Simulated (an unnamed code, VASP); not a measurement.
# Cross-check of GeS between VASP and the unnamed code

Wanted: the spread between two codes on one cell, functional and k mesh. Of the first pair: The structure shown is the start of the unnamed-code relaxation below; VASP solves that cell, so the two are compared at the walk's first step.

Calculated with the unnamed code; plane waves, with VASP 6.6.1 beside it; PBE with D3(BJ).

## Step 1: The starting structure

It takes space group Pnma (No. 62, orthorhombic). The conventional cell has a = 10.764 Å, b = 3.718 Å, c = 4.356 Å, α = 90.00°, β = 90.00°, γ = 90.00°. Nearest to S lie 3 Ge at 2.48 to 2.49 Å. Nearest to Ge lie 3 S at 2.48 to 2.49 Å. Farther neighbours and most contacts between anions are not listed.

## Step 2: unnamed code: relaxation, PBE with D3(BJ)

The unnamed code runs on its PAW soft_1 files.

The two programs are compared at the cell with which this relaxation starts, whose forces are those of its first step.

File input.yaml:

```yaml
crystal:
  lattice:
    - [10.763736177, 0.0, 0.0]
    - [0.0, 3.7184567411, 0.0]
    - [0.0, 0.0, 4.3555714409]
  atoms:
    - { symbol: S, position: [0.8493789222, 0.25, 0.4947900241] }
    - { symbol: S, position: [0.6506210778, 0.75, -0.0052099759] }
    - { symbol: S, position: [0.3493789222, 0.25, 1.0052099759] }
    - { symbol: S, position: [0.1506210778, 0.75, 0.5052099759] }
    - { symbol: Ge, position: [0.124441783, 0.25, 0.1351037769] }
    - { symbol: Ge, position: [0.375558217, 0.75, 0.6351037769] }
    - { symbol: Ge, position: [0.624441783, 0.25, 0.3648962231] }
    - { symbol: Ge, position: [0.875558217, 0.75, 0.8648962231] }
kpoints:
  mp_grid: { grid: [6, 12, 12] }
hamiltonian:
  xc: pbe
  dispersion: d3bj
  pseudopotentials: { kind: paw, paw: { folder: soft_1 } }
scf:
  occupations: { method: gaussian, width: 0.02 }
output:
  forces: true
  stress: true
  eigenvalues: true
relax:
  adjacent_minimum: "off"
  f_tol: 0.001
  max_steps: 60
  cell: { stress_tol: 0.01, fix: [a, b, gamma] }
```

Run with:

```bash
$ dft run input.yaml --threads 8 --pin off --max-ram 16384MiB --backend cpu --events-out ev --progress --plain --runs-dir out
```

Numbers of over 12 decimals in the logs are rounded to 6 here.

Log:

```text
Engine: dft, aarch64-unknown-linux-gnu
Pseudopotentials: kind: paw
Pseudopotential: S, paw, valence charge 6, recommended cutoff 420 eV (normal), soft_1/S.paw
Pseudopotential: Ge, paw, valence charge 14, recommended cutoff 420 eV (normal), soft_1/Ge.paw
Functional definition: PBE
  parameter kappa = 0.804
  parameter beta = 0.066725
  exchange = pbe_x(kappa = kappa, mu = beta*pi^2/3)
  correlation = pbe_c(beta = beta)
Crystal: 8 atoms, lattice volume = 174.330 Å³
Basis set: ecut = 420 eV, 3401 PW (Γ), exchange–correlation on 144×50×60 points (8 copies of the dense FFT grid, shifted against one another)
Bands: 48, of which v1, the nominal top of the filled ones, is band 40 counted from 1 (39 counted from 0)
Symmetry: 8 space group operations
Space group: Pnma (ITA 62), of the structure as read, at distance tolerance 5.6e-5 Å
k-points: 196 of 864
Non-local potential: S, projectors of the file, l = 0: 2, l = 1: 2, l = 2: 1
Non-local potential: Ge, projectors of the file, l = 0: 2, l = 1: 2, l = 2: 3, l = 3: 1
PAW form: soft (Blöchl's): semilocal exchange-correlation on the pseudo side does not see the compensation charge
PAW one-centre angular grid: S, 110 points (default); XC on 64 Gauss nodes
PAW one-centre angular grid: Ge, 590 points (default); XC on 64 Gauss nodes
Initial density: superposition of atomic densities (chi_scale 0.1, normalization cell, long waves kept (reshape's long-wave potential 0.02 eV rms))
Initial wavefunctions: pseudopotential atomic-orbital guess
Functional: x = pbe(κ = 0.804, μ = 0.219515), c = pbe(β = 0.066725)
SCF iter   1: F=—  HF=-20793.163238 eV  |F-HF|=—  |Δ(HF+E_count)|=         —  Δρ=2.84e-2  dr2=1.13e0  ethr=3.10e-3  ⟨swp⟩=6.8  Hψ=38362  notcnv=0
preconditioner: auto → Resta (q_TF=auto, 2.396 Å⁻¹)  ε∞=2.9  [insulator: Δε(μ)=1.330 eV  Ē_g=18.366 eV  σ=0.020 eV  W_gap=1.00  n_scr=44 (ndim 8)  ℏωp=25.2 eV  f_vac=0.000  D(μ)=0.00/eV (n_scr^D=0)  ε∞_Penn≈2.9]
SCF iter   2: F=—  HF=-20792.962986 eV  |F-HF|=—  |Δ(HF+E_count)|=   2.00e-1  Δρ=1.48e-2  dr2=2.90e-1  ethr=1.42e-3  ⟨swp⟩=2.0  Hψ=11952  notcnv=0  defer=592
SCF iter   3: F=—  HF=-20792.941099 eV  |F-HF|=—  |Δ(HF+E_count)|=   2.19e-2  Δρ=2.58e-3  dr2=1.09e-2  ethr=3.63e-4  ⟨swp⟩=3.1  Hψ=17654  notcnv=0  defer=592
SCF iter   4: F=—  HF=-20792.939553 eV  |F-HF|=—  |Δ(HF+E_count)|=   1.55e-3  Δρ=9.70e-4  dr2=1.37e-3  ethr=1.37e-5  ⟨swp⟩=2.0  Hψ=17632  notcnv=0  defer=592
SCF iter   5: F=—  HF=-20792.940170 eV  |F-HF|=—  |Δ(HF+E_count)|=   6.17e-4  Δρ=3.02e-4  dr2=1.69e-4  ethr=1.72e-6  ⟨swp⟩=2.0  Hψ=16656  notcnv=0  defer=592
SCF iter   6: F=—  HF=-20792.940257 eV  |F-HF|=—  |Δ(HF+E_count)|=   8.74e-5  Δρ=1.27e-4  dr2=2.41e-5  ethr=2.12e-7  ⟨swp⟩=2.0  Hψ=16656  notcnv=0  defer=592
SCF iter   7: F=—  HF=-20792.940518 eV  |F-HF|=—  |Δ(HF+E_count)|=   2.60e-4  Δρ=3.04e-5  dr2=1.76e-6  ethr=3.01e-8  ⟨swp⟩=2.0  Hψ=13285  notcnv=0  defer=592
SCF iter   8: F=-20792.940520 eV  HF=-20792.940520 eV  |F-HF|=8.65e-8  |Δ(HF+E_count)|=   2.08e-6  Δρ=6.87e-6  dr2=6.60e-8  ethr=1.25e-10  ⟨swp⟩=10.3  Hψ=45856  notcnv=0
[...]
SCF 7 converged in 7 iterations: F = -20792.954013 eV  dr2 = 6.39e-12
relax step   7: F+E_penalty+E_count = -20792.95401304 eV  Δ(F+E_penalty+E_count) = -4.052e-6 eV  max|allowed force component| = 1.414e-4 eV/Å  Δτ_max = 0.0016 Å  P = -0.445 GPa  Ω = 171.864 Å³  energy of the carried Pulay correction = +3.513e-4 eV  fix = [a, b, gamma]  reactions: a -0.731, b -0.603 GPa  (7 SCF iters, dr2 threshold 1.18e-10 eV, accepted)
Initial wavefunctions: pseudopotential atomic-orbital guess (no wavefunctions were taken with the density)
iter 1 solved again at ethr=5.24e-7 eV; its pass at ethr=3.10e-3 eV (dr2=4.19e-4 eV) is discarded
SCF iter   1: F=—  HF=-20792.953449 eV  |F-HF|=—  |Δ(HF+E_count)|=         —  Δρ=1.15e-5  dr2=5.01e-8  ethr=5.24e-7  ⟨swp⟩=3.4  Hψ=62908  notcnv=0
eigensolver tolerance schedule: the retry pair's looser diagonalisation over-reported the residual by 8367.87 of it (diagonalisation noise at an unbounded share of the residual, at the tolerance the schedule requests for it); recorded, not acted on — ethr = c·dr2/N_el stays at c = 1.0e-1
SCF iter   2: F=—  HF=-20792.953674 eV  |F-HF|=—  |Δ(HF+E_count)|=   2.26e-4  Δρ=7.11e-6  dr2=2.51e-8  ethr=6.26e-11  ⟨swp⟩=3.9  Hψ=22252  notcnv=0
SCF iter   3: F=—  HF=-20792.953674 eV  |F-HF|=—  |Δ(HF+E_count)|=   3.67e-8  Δρ=2.17e-6  dr2=2.01e-9  ethr=3.13e-11  ⟨swp⟩=3.0  Hψ=18241  notcnv=0
SCF iter   4: F=—  HF=-20792.953674 eV  |F-HF|=—  |Δ(HF+E_count)|=   3.10e-9  Δρ=2.05e-7  dr2=6.77e-11  ethr=2.51e-12  ⟨swp⟩=2.0  Hψ=17248  notcnv=0
SCF iter   5: F=—  HF=-20792.953674 eV  |F-HF|=—  |Δ(HF+E_count)|=  2.55e-11  Δρ=8.25e-8  dr2=7.36e-12  ethr=1.00e-12  ⟨swp⟩=1.0  Hψ=9408  notcnv=0
SCF iter   6: F=-20792.953674 eV  HF=-20792.953674 eV  |F-HF|=1.09e-11  |Δ(HF+E_count)|=  1.09e-11  Δρ=2.90e-8  dr2=8.70e-13  ethr=1.00e-12  ⟨swp⟩=6.4  Hψ=40852  notcnv=0
WARN: dispersion: an atom stands within reach of a switch of its C6 between two reference coordination numbers of its element: through that C6 alone, e_disp changes by 0.025 eV or more while the distances to its neighbours run over a stretch of 0.05 Å that contains this geometry (sites counted from 0 in the run's list of atoms or, in a supercell that it derives, in that cell's: here a list of 8) — site 4 (Ge): coordination number 3.280 (about 3.09 to 3.47 with every neighbour 0.05 Å farther or nearer), switch near 3.408 between the references 2.919 (weight 0.73) and 3.897 (weight 0.27), e_disp changing by some 0.03 eV; [rest of the remark cut]
SCF 8 converged in 6 iterations: F = -20792.953674 eV  dr2 = 8.70e-13
relax step   8: F+E_penalty+E_count = -20792.95367446 eV  Δ(F+E_penalty+E_count) = +3.386e-4 eV  max|allowed force component| = 1.201e-4 eV/Å  Δτ_max = 0.0000 Å  P = -0.445 GPa  Ω = 171.864 Å³  fix = [a, b, gamma]  reactions: a -0.730, b -0.602 GPa  stress off target by 2.41e-3 GPa on what of the cell is left free  SCF on the basis re-selected at this cell (its energy is not comparable with the rows above)  (6 SCF iters)
basis re-selected at this cell: Δ(F+E_penalty+E_count) = +3.386e-4 eV, ΔP = -0.000 GPa vs the last step (what re-selecting the basis moved, of the pressure what is left beyond the Pulay correction that the steps carried, after the strain that the cell walked since its last selection, with what the two solves' SCF thresholds leave and, on support functions, any second-order correction that the steps lacked; it is no m [...]
SCF converged after 6 iterations
Free energy (F): -20792.953674 eV
Harris-Foulkes:  -20792.953674 eV  (|F-HF|=1.09e-11)
Internal energy: -20792.953674 eV  (E = F + TS)
E sigma→0 (E₀):  -20792.953674 eV
Fermi energy:    7.481226 eV
--- Per-component energies (eV) ---
  E_band       = -642.262010
  E_kinetic    = 783.250391
  E_local      = -9560.783938  (includes V_loc(G=0)·N_el)
  E_nonlocal   = 988.836458
  E_hartree    = 4447.370291
  E_xc         = -641.948881
  E_vxc        = -589.322293  (∫ρ·V_xc dr)
  E_paw        = -10461.889882  (= ΣΔE_a)
  E_vpaw       = -1158.983284  (= ΣTr[D̂ρ^β])
  E_aug_tail   = 0.000069  (compensation charges beyond the density's cutoff)
  E_ewald      = -6345.172793
  E_disp       = -2.615390  (pairwise vdW)
  E_smearing   = -0.000000  (= −TS)
  E_closure    = 0.000000  (closes the sum)
  Σ components = -20792.953674   (vs F -20792.953674, Δ=0.00e0)
--- Forces (eV/Å), atoms counted from 1 ---
  atom   1  S      0.00012014    -0.00000000     0.00005332
  atom   2  S     -0.00012014    -0.00000000     0.00005332
  atom   3  S      0.00012014     0.00000000    -0.00005332
  atom   4  S     -0.00012014     0.00000000    -0.00005332
  atom   5  Ge     0.00006919    -0.00000000     0.00002595
  atom   6  Ge    -0.00006919    -0.00000000     0.00002595
  atom   7  Ge     0.00006919     0.00000000    -0.00002595
  atom   8  Ge    -0.00006919     0.00000000    -0.00002595
  max |Σ_I F_I| component: 0.00e0 eV/Å
--- Stress (GPa, compression-positive) ---
       -0.730067       0.000000       0.000000
        0.000000      -0.602248      -0.000000
        0.000000      -0.000000      -0.002407
  P = ⅓ Tr σ = -0.4449 GPa (-4.449 kbar)
--- Band table (eV; the first three rows and the last of 196) ---
  k-point 0: bands = [... 36 lower, 5.2869, 5.9755, 6.2959, 6.8466, 8.0590, 9.6515, 9.7135, 9.9744, ... 4 higher]
  k-point 1: bands = [... 36 lower, 5.2839, 6.1035, 6.1649, 6.8296, 8.0805, 9.7115, 9.7705, 9.7737, ... 4 higher]
  k-point 2: bands = [... 36 lower, 5.4799, 5.8512, 6.4253, 6.7429, 8.1971, 9.3185, 9.7718, 9.8297, ... 4 higher]
  k-point 195: bands = [... 36 lower, 5.5167, 5.5167, 5.5167, 5.5167, 9.8918, 9.8918, 9.8918, 9.8918, ... 4 higher]
--- Relaxed structure (7 steps of the walk, 6 accepted, 1 SCFs on fresh bases) ---
  F+E_penalty+E_count = -20792.95367446 eV   max|allowed force component| = 1.201e-4 eV/Å   (the final SCF, on the basis selected at the relaxed cell)
  cell:  # Å, volume = 171.8637 Å³
    - [10.763736177, 0, 0]
    - [0, 3.7184567411, 0]
    - [0, 0, 4.293964]
  atoms:
    - { symbol: S, position: [0.848851, 0.25, 0.495214] }
    - { symbol: S, position: [0.651149, 0.750000, -0.00478566] }
    - { symbol: S, position: [0.348851, 0.25, 1.004786] }
    - { symbol: S, position: [0.151149, 0.750000, 0.504786] }
    - { symbol: Ge, position: [0.125828, 0.25, 0.130311] }
    - { symbol: Ge, position: [0.374172, 0.750000, 0.630311] }
    - { symbol: Ge, position: [0.625828, 0.25, 0.369689] }
    - { symbol: Ge, position: [0.874172, 0.750000, 0.869689] }
```

It took 1.7 min on 8 threads of Arm Neoverse V2, shared host; peak memory 1.5 GiB.

## Step 3: VASP: single point, PBE with D3(BJ), start cell, pair 1

The same cell, functional, mesh and smearing now go to VASP, with its own data sets.

Lines of VASP's logs that name or quote its potential files are left out.

File INCAR:

```
SYSTEM = GeS
PREC = Accurate
ENCUT = 410
EDIFF = 1E-06
NELM = 120
ISMEAR = 0
SIGMA = 0.02
LREAL = .FALSE.
ALGO = Normal
GGA = PE
IVDW = 12
NBANDS = 49
LORBIT = 11
LWAVE = .FALSE.
LCHARG = .FALSE.
ISIF = 2
LASPH = .TRUE.
GGA_COMPAT = .FALSE.
EFERMI = MIDGAP
KPAR = 2
```

File POSCAR:

```
GeS
1.0
   10.7637360000      0.0000000000      0.0000000000
    0.0000000000      3.7184570000      0.0000000000
    0.0000000000      0.0000000000      4.3555710000
S Ge
4 4
Direct
    0.8493789703      0.2499999328      0.4947900057
    0.6506211226      0.7500000672      0.9947901205
    0.3493789703      0.2499999328      0.0052101091
    0.1506211226      0.7500000672      0.5052099943
    0.1244418295      0.2499999328      0.1351037556
    0.3755582634      0.7500000672      0.6351038704
    0.6244418295      0.2499999328      0.3648963592
    0.8755582634      0.7500000672      0.8648962444
```

File KPOINTS:

```
Automatic mesh
0
Gamma
6 12 12
0 0 0
```

The projector-augmented-wave data sets are S and Ge_d (PBE family, release 64).

Run with:

```bash
$ mpirun -np 2 vasp_std
```

Log:

```text
[banner, memory and clock lines left out]
running    2 mpi-ranks, on    1 nodes
 distrk:  each k-point on    1 cores,    2 groups
 distr:  one band on    1 cores,    1 groups

 POSCAR found type information on POSCAR S Ge
 POSCAR found :  2 types and       8 ions
 LDA part: xc-table for (Slater+PW92), standard interpolation
 POSCAR, INCAR and KPOINTS ok, starting setup
 FFT: planning ... GRIDC
 FFT: planning ... GRID_SOFT
 FFT: planning ... GRID
 WAVECAR not read
 entering main loop
       N       E                     dE             d eps       ncg     rms          rms(c)
DAV:   1     0.849153781557E+03    0.84915E+03   -0.32197E+04 24168   0.316E+03
DAV:   2     0.130920543355E+03   -0.71823E+03   -0.68868E+03 19248   0.875E+02
DAV:   3    -0.249941160208E+02   -0.15591E+03   -0.14958E+03 22821   0.214E+02
DAV:   4    -0.370571226558E+02   -0.12063E+02   -0.11907E+02 23024   0.672E+01
DAV:   5    -0.374748957712E+02   -0.41777E+00   -0.41662E+00 23261   0.127E+01    0.122E+01
DAV:   6    -0.366293655991E+02    0.84553E+00   -0.18705E+00 27195   0.689E+00    0.808E+00
DAV:   7    -0.366370262746E+02   -0.76607E-02   -0.63679E-01 25012   0.276E+00    0.221E+00
DAV:   8    -0.366308169550E+02    0.62093E-02   -0.66364E-02 26456   0.184E+00    0.370E-01
DAV:   9    -0.366311530411E+02   -0.33609E-03   -0.93131E-03 23686   0.657E-01    0.142E-01
DAV:  10    -0.366312752708E+02   -0.12223E-03   -0.83663E-04 22578   0.141E-01    0.678E-02
DAV:  11    -0.366313489083E+02   -0.73638E-04   -0.12646E-04 26053   0.665E-02    0.276E-02
DAV:  12    -0.366313438477E+02    0.50607E-05   -0.42555E-05 22906   0.297E-02    0.117E-02
DAV:  13    -0.366313457641E+02   -0.19164E-05   -0.10956E-05 20813   0.216E-02    0.499E-03
DAV:  14    -0.366313456704E+02    0.93687E-07   -0.11599E-06 14459   0.792E-03
   1 F= -.39233543E+02 E0= -.39233543E+02  d E =0.000000E+00
```

Hardware: 2 MPI ranks of Intel Xeon 6975P-C (Granite Rapids), shared host.

[end of part 1 of 2]

[Lines on the potential files, build, host, timing and source positions are cut from VASP's logs without a mark.]

[Logs are printed without paths, hosts, clocks, repeated set-up lines and the standing remarks that a program may print on its own settings, such as how far it seeks lower states.]

[Hosts, paths, dates, database ids (printed as entryN), source tags and the programs' standing remarks are cut or masked in the printed files.]

[VASP runs that did not converge can be left out without a line of their own.]
